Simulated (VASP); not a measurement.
# YTe (Fm-3m) in VASP: a series of runs

The runs below take YTe through single point, relaxation of cell and atoms, with PBEsol.

Everything below comes from runs of VASP 6.6.1. Logs are shortened: lines on timing, memory, paths and dates and some standing lists are left out, and cuts for length are marked.

### Step 1. The cell of the first run

The structure is cubic, space group Fm-3m (No. 225). The conventional cell has a = 6.080 Å, b = 6.080 Å, c = 6.080 Å, α = 90.00°, β = 90.00°, γ = 90.00°. Y (site symmetry m-3m) has 6 Te at 3.04 Å within 4.0 Å. Within 4.0 Å of Te (site symmetry m-3m) lie 6 Y at 3.04 Å.

### Step 2. Single point, PBEsol

Input file INCAR:

```
ALGO = Normal
EDIFF = 1E-7
ENCUT = 520
GGA = PS
ISIF = 2
ISMEAR = 0
LASPH = True
LCHARG = True
LELF = True
LREAL = False
LVHAR = True
LWAVE = False
NBANDS = 16
NELM = 80
PREC = Accurate
SIGMA = 0.1
```

Input file KPOINTS:

```
k-points
0
Gamma
  12 12 12
```

Input file POSCAR:

```
YTe
1.0
    0.0000000000      3.0397844135      3.0397844135
    3.0397844135      0.0000000000      3.0397844135
    3.0397844135      3.0397844135      0.0000000000
Y Te
1 1
Direct
    0.5000000000      0.5000000000      0.5000000000
    0.0000000000      0.0000000000      0.0000000000
```

Potentials or basis: VASP PAW PBE potentials, release 64 (Y_sv, Te).

Command:

```bash
cat potpaw_PBE.64/Y_sv/POTCAR potpaw_PBE.64/Te/POTCAR > POTCAR
mpirun -np 1 vasp_std > vasp.out
```

OUTCAR:

```text
EDIFF = 1E-7
   ENCUT = 520
   GGA = PS
   ISIF = 2
   ISMEAR = 0
   LASPH = True
   LREAL = False
   NELM = 80
   PREC = Accurate

 ion  position               nearest neighbor table
   1  0.500  0.500  0.500-   2 3.04   2 3.04   2 3.04   2 3.04   2 3.04   2 3.04
   2  0.000  0.000  0.000-   1 3.04   1 3.04   1 3.04   1 3.04   1 3.04   1 3.04

  LATTYP: Found a face centered cubic cell.
 ALAT       =     6.0795688270

  Lattice vectors:

 A1 = (   0.0000000000,   3.0397844135,   3.0397844135)
 A2 = (   3.0397844135,   0.0000000000,   3.0397844135)
 A3 = (   3.0397844135,   3.0397844135,   0.0000000000)

Analysis of symmetry for initial positions (statically):
=====================================================================
 Subroutine PRICEL returns:
 Original cell was already a primitive cell.

 Routine SETGRP: Setting up the symmetry group for a
 face centered cubic supercell.

 Subroutine GETGRP returns: Found 48 space group operations
 (whereof 48 operations were pure point group operations)
 out of a pool of 48 trial point group operations.

The static configuration has the point symmetry O_h .

Analysis of symmetry for dynamics (positions and initial velocities):
=====================================================================
 Subroutine PRICEL returns:
 Original cell was already a primitive cell.

 Routine SETGRP: Setting up the symmetry group for a
 face centered cubic supercell.

 Subroutine GETGRP returns: Found 48 space group operations
 (whereof 48 operations were pure point group operations)
 out of a pool of 48 trial point group operations.

The dynamic configuration has the point symmetry O_h .

 Subroutine INISYM returns: Found 48 space group operations
 (whereof 48 operations are pure point group operations),
 and found     1 'primitive' translations

----------------------------------------------------------------------------------------

                                     Primitive cell

  volume of cell :      56.1770

  direct lattice vectors                    reciprocal lattice vectors
     0.000000000  3.039784414  3.039784414    -0.164485349  0.164485349  0.164485349
     3.039784414  0.000000000  3.039784414     0.164485349 -0.164485349  0.164485349
     3.039784414  3.039784414  0.000000000     0.164485349  0.164485349 -0.164485349

  length of vectors
     4.298904344  4.298904344  4.298904344     0.284896981  0.284896981  0.284896981

  position of ions in fractional coordinates (direct lattice)
     0.500000000  0.500000000  0.500000000
     0.000000000  0.000000000  0.000000000

  ion indices of the primitive-cell ions
   primitive index   ion index
                 1           1
                 2           2

----------------------------------------------------------------------------------------

 KPOINTS: k-points

Automatic generation of k-mesh.
 Grid dimensions read from file:
 generate k-points for:   12   12   12

 Generating k-lattice:

  Cartesian coordinates                     Fractional coordinates (reciprocal lattice)
    -0.013707112  0.013707112  0.013707112     0.083333333  0.000000000  0.000000000
     0.013707112 -0.013707112  0.013707112     0.000000000  0.083333333  0.000000000
     0.013707112  0.013707112 -0.013707112     0.000000000  0.000000000  0.083333333

  Length of vectors
     0.023741415  0.023741415  0.023741415

  Shift w.r.t. Gamma in fractional coordinates (k-lattice)
     0.000000000  0.000000000  0.000000000

 Subroutine IBZKPT returns following result:
 ===========================================

 Found     72 irreducible k-points:

 Following reciprocal coordinates:
            Coordinates               Weight
  0.000000  0.000000  0.000000      1.000000
  0.083333  0.000000  0.000000      8.000000
  0.166667  0.000000  0.000000      8.000000
  0.250000  0.000000  0.000000      8.000000
  0.333333  0.000000  0.000000      8.000000
  0.416667  0.000000  0.000000      8.000000
[... 16 lines left out ...]
  0.500000  0.166667  0.000000     24.000000
 -0.416667  0.166667  0.000000     24.000000
 [... further k-points ...]
   k-points           NKPTS =     72   k-points in BZ     NKDIM =     72   number of bands    NBANDS=     16
   number of dos      NEDOS =    301   number of ions     NIONS =      2
   total plane-waves  NPLWV =  32768
   dimension x,y,z NGX =    32 NGY =   32 NGZ =   32
   dimension x,y,z NGXF=    64 NGYF=   64 NGZF=   64
   ions per type =               1   1
   NGX,Y,Z   is equivalent  to a cutoff of  12.37, 12.37, 12.37 a.u.
   NGXF,Y,Z  is equivalent  to a cutoff of  24.75, 24.75, 24.75 a.u.
 SYSTEM =  unknown system
   PREC   = accura    normal or accurate (medium, high low for compatibility)
   ISTART =      0    job   : 0-new  1-cont  2-samecut
   ICHARG =      2    charge: 1-file 2-atom 10-const
   ISPIN  =      1    spin polarized calculation?
   LNONCOLLINEAR =      F non collinear calculations
   LSORBIT =      F    spin-orbit coupling
   LASPH  =      T    aspherical Exc in radial PAW
   ENCUT  =  520.0 eV  38.22 Ry    6.18 a.u.   7.99  7.99  7.99*2*pi/ulx,y,z
   NELM   =     80;   NELMIN=  2; NELMDL= -5     # of ELM steps
   EDIFF  = 0.1E-06   stopping-criterion for ELM
   LREAL  =      F    real-space projection
   EDIFFG = 0.1E-05   stopping-criterion for IOM
   NSW    =      0    number of steps for IOM
   IBRION =     -1    ionic relax: 0-MD 1-quasi-New 2-CG
   NFREE  =      0    steps in history (QN), initial steepest desc. (CG)
   ISIF   =      2    stress and relaxation
   ISYM   =      2    0-nonsym 1-usesym 2-fastsym
   POTIM  = 0.5000    time-step for ionic-motion
   TEBEG  =    0.0;   TEEND  =   0.0 temperature during run
   PSTRESS=    0.0 pullay stress
   NELECT =      17.0000    total number of electrons
   NUPDOWN=      -1.0000    fix difference up-down
   EMIN   =  10.00;   EMAX   =-10.00  energy-range for DOS
   EFERMI =   0.00;   METHOD = LEGACY
   ISMEAR =     0;   SIGMA  =   0.10  broadening in eV -4-tet -1-fermi 0-gaus
   EFERMI_NEDOS =   21; number of points for ismear=-14 and -15
   IALGO  =     38    algorithm
   IMIX   =      4    mixing-type and parameters
     AMIX     =   0.40;   BMIX     =  1.00
     AMIX_MAG =   1.60;   BMIX_MAG =  1.00
  volume/ion in A,a.u.               =      28.09       189.55
  Fermi-wavevector in a.u.,A,eV,Ry     =   1.099103  2.077003 16.436208  1.208027
  Thomas-Fermi vector in A             =   2.235492
   LORBIT       =      0    0 simple, 1 ext, 2 COOP (PROOUT), +10 PAW based schemes
   GGA     = PS    functional components
   LHFCALC =     F    Hartree Fock is set to
   AEXX    =    0.0000 exact exchange contribution
   IVDW    =     0    specifies the selected vdW correction
   LEPSILON=     F    determine dielectric tensor
   LRPA    =     F    only Hartree local field effects (RPA)
 non-spin polarized calculation
 Gauss-broadening in eV      SIGMA  =   0.10
  energy-cutoff  :      520.00
  volume of cell :       56.18
 maximum number of plane-waves:      1540
   NGX = 15   NGY = 15   NGZ = 15

 number of electron      17.0000001 magnetization

 Free energy of the ion-electron system (eV)
  ---------------------------------------------------
  ext. energy  EPLUGINS =         0.00000000
  ---------------------------------------------------
  free energy    TOTEN  =       -13.09697692 eV

  energy without entropy =      -13.09380828  energy(sigma->0) =      -13.09539260

 E-fermi :   6.9574     XC(G=0): -10.0745

 val. band max:        6.8681080438   @ k =   0.5000   0.2500   0.0833
 cond. band min:       6.9653980365   @ k =   0.1667   0.0000   0.0000
 fundamental gap:      0.0972899927
 Fermi energy:         6.9574259968

 k-point     1 :       0.0000    0.0000    0.0000
  band No.  band energies     occupation
      1     -36.7112      2.00000
      2     -16.7316      2.00000
      3     -16.7316      2.00000
      4     -16.7316      2.00000
      5      -6.3436      2.00000
      6       4.7709      2.00000
[... 8 lines left out ...]
     15      12.1475      0.00000
     16      17.3703      0.00000

 k-point     2 :       0.0833    0.0000    0.0000
  band No.  band energies     occupation
      1     -36.7108      2.00000
      2     -16.7420      2.00000
      3     -16.7320      2.00000
      4     -16.7320      2.00000
      5      -6.2788      2.00000
      6       4.2259      2.00000
[... 8 lines left out ...]
     15      12.3947      0.00000
     16      16.1070      0.00000

 k-point     3 :       0.1667    0.0000    0.0000
  band No.  band energies     occupation
      1     -36.7095      2.00000
      2     -16.7700      2.00000
      3     -16.7331      2.00000
      4     -16.7331      2.00000
      5      -6.0947      2.00000
      6       3.2081      2.00000
[... 8 lines left out ...]
     15      12.9589      0.00000
     16      14.9743      0.00000

 k-point     4 :       0.2500    0.0000    0.0000
  band No.  band energies     occupation
      1     -36.7077      2.00000
      2     -16.8078      2.00000
      3     -16.7347      2.00000
      4     -16.7347      2.00000
      5      -5.8230      2.00000
      6       2.1928      2.00000
[... 8 lines left out ...]
     15      13.1519      0.00000
     16      14.3751      0.00000
[... 324 lines left out ...]
 k-point    22 :       0.4167    0.1667    0.0000
  band No.  band energies     occupation
      1     -36.7043      2.00000
      2     -16.8451      2.00000
      3     -16.7520      2.00000
      4     -16.7499      2.00000
      5      -5.4207      2.00000
      6       1.2836      2.00000
[... 8 lines left out ...]
     15      12.5238      0.00000
     16      13.5217      0.00000

 k-point    23 :       0.5000    0.1667    0.0000
  band No.  band energies     occupation
      1     -36.7034      2.00000
      2     -16.8616      2.00000
      3     -16.7581      2.00000
      4     -16.7475      2.00000
      5      -5.2591      2.00000
      6       0.9766      2.00000
[... 8 lines left out ...]
     15      12.6185      0.00000
     16      13.4767      0.00000

 k-point    24 :      -0.4167    0.1667    0.0000
  band No.  band energies     occupation
      1     -36.7033      2.00000
      2     -16.8636      2.00000
      3     -16.7634      2.00000
      4     -16.7431      2.00000
      5      -5.2220      2.00000
      6       0.9019      2.00000
[... 8 lines left out ...]
     15      13.0907      0.00000
     16      13.4575      0.00000

 [... further k-points ...]

------------------------ aborting loop because EDIFF is reached ----------------------------------------

  FORCE on cell =-STRESS in cart. coord.  units (eV):
  Direction    XX          YY          ZZ          XY          YZ          ZX
  --------------------------------------------------------------------------------------
  -------------------------------------------------------------------------------------
  Total        0.0162826      0.0162826      0.0162826     -0.0000000      0.0000000      0.0000000
  in kB        0.4643826      0.4643826      0.4643826     -0.0000000      0.0000000      0.0000000
  external PRESSURE =       0.4643826 kB  Pullay stress =       0.0000000 kB

 VOLUME and BASIS-vectors are now :
 -----------------------------------------------------------------------------
  energy-cutoff  :      520.00
  volume of cell :       56.18
      direct lattice vectors                 reciprocal lattice vectors
     0.000000000  3.039784414  3.039784414    -0.164485349  0.164485349  0.164485349
     3.039784414  0.000000000  3.039784414     0.164485349 -0.164485349  0.164485349
     3.039784414  3.039784414  0.000000000     0.164485349  0.164485349 -0.164485349

 POSITION                                       TOTAL-FORCE (eV/Angst)
 -----------------------------------------------------------------------------------
      3.03978      3.03978      3.03978         0.000000     -0.000000     -0.000000
      0.00000      0.00000      0.00000        -0.000000      0.000000      0.000000
 -----------------------------------------------------------------------------------
    total drift:                                0.000000     -0.000000      0.000000

  FREE ENERGIE OF THE ION-ELECTRON SYSTEM (eV)
  ---------------------------------------------------
  free  energy   TOTEN  =       -13.0969769238 eV

  energy  without entropy=      -13.0938082780  energy(sigma->0) =      -13.09539260
```

Wall time 54 s (1 thread of Intel Xeon Platinum 8488C (Sapphire Rapids), shared host); peak memory 0.23 GiB.

Results:

```yaml
Free_energy: -13.0970 eV
Pressure: 0.0 GPa
Band_gap_on_the_k_mesh: zero (an odd number of electrons rules out a gap without spin polarisation)
```

Caveat: the PAW data sets were made with another functional, which shifts forces and pressure a little; spin-orbit coupling is left out, which moves the levels of the heavy elements.

### Step 3. Relaxation of cell and atoms, PBEsol

This run uses another cell than the first one, of 27.89 Å³/atom.

Input file INCAR:

```
PREC     = Accurate       # precision mode
ENCUT    = 600            # plane-wave cutoff, eV
EDIFF    = 1E-7           # SCF threshold, eV
ISMEAR   = 0              # smearing method
SIGMA    = 0.1            # smearing width, eV
LREAL    = False          # projectors in reciprocal space
LASPH    = True           # aspherical terms in the spheres
NELM     = 80             # most SCF steps
ALGO     = Normal         # electronic algorithm
ISIF     = 3              # what is computed and relaxed
LWAVE    = False          # write WAVECAR
LCHARG   = False          # write CHGCAR
GGA      = PS             # functional
IBRION   = 2              # ionic algorithm
NSW      = 100            # ionic steps
EDIFFG   = -0.005         # ionic threshold
```

Input file KPOINTS:

```
Automatic mesh
0
Gamma
  12 12 12
```

Input file POSCAR:

```
YTe
1.0
    0.0000000000      3.0327639763      3.0327639763
    3.0327639763      0.0000000000      3.0327639763
    3.0327639763      3.0327639763      0.0000000000
Y Te
1 1
Direct
    0.5000000000      0.5000000000      0.5000000000
    0.0000000000      0.0000000000      0.0000000000
```

Potentials or basis: VASP PAW PBE potentials, release 64 (Y_sv, Te).

Command:

```bash
cat potpaw_PBE.64/Y_sv/POTCAR potpaw_PBE.64/Te/POTCAR > POTCAR
mpirun -np 1 vasp_std > vasp.out
```

Wall time 1.9 min (1 thread of Intel Xeon Platinum 8488C (Sapphire Rapids), shared host); peak memory 0.28 GiB.

Results (log left out):

```yaml
Free_energy: -13.0972 eV
Relaxed_volume: 28.11 Å³/atom
Relaxed_cell: a = 4.300 Å, b = 4.300 Å, c = 4.300 Å, α = 60.00°, β = 60.00°, γ = 60.00°
Space_group_after_relaxing_to_0.1_Å: Fm-3m (No. 225)
Energy_gained_by_relaxing: 0.3 meV/atom
Ionic_steps: 3
Pressure_after_relaxing: 0.0 GPa
Band_gap_on_the_k_mesh: zero (an odd number of electrons rules out a gap without spin polarisation)
```

The path:
```csv
step,energy change (eV),largest force (eV/Å),pressure (GPa),volume (Å³)
1,0.0000,0.0000,0.53,55.79
2,-0.0003,0.0000,-0.41,56.54
3,-0.0007,0.0000,0.01,56.21
```

Final structure:
```
Y Te
1.0
     0.00000    3.04047    3.04047
     3.04047    0.00000    3.04047
     3.04047    3.04047    0.00000
Y Te
1 1
Direct
  0.50000 0.50000 0.50000
  0.00000 0.00000 0.00000
```

Levels at points of the mesh, in eV from the Fermi level:
```csv
k point,band 5,band 6,band 7,band 8,band 9,band 10,band 11,band 12
"(0.00, 0.00, 0.00)",-13.30,-2.19,-2.19,-2.19,-0.30,-0.30,-0.30,0.33
"(0.50, 0.00, 0.00)",-12.13,-6.40,-4.18,-4.18,1.55,1.78,1.78,1.93
"(0.50, 0.50, 0.00)",-12.45,-5.16,-3.34,-3.34,-1.98,1.26,1.47,2.57
```

Caveat: the PAW data sets were made with another functional, which shifts forces and pressure a little; spin-orbit coupling is left out, which moves the levels of the heavy elements.
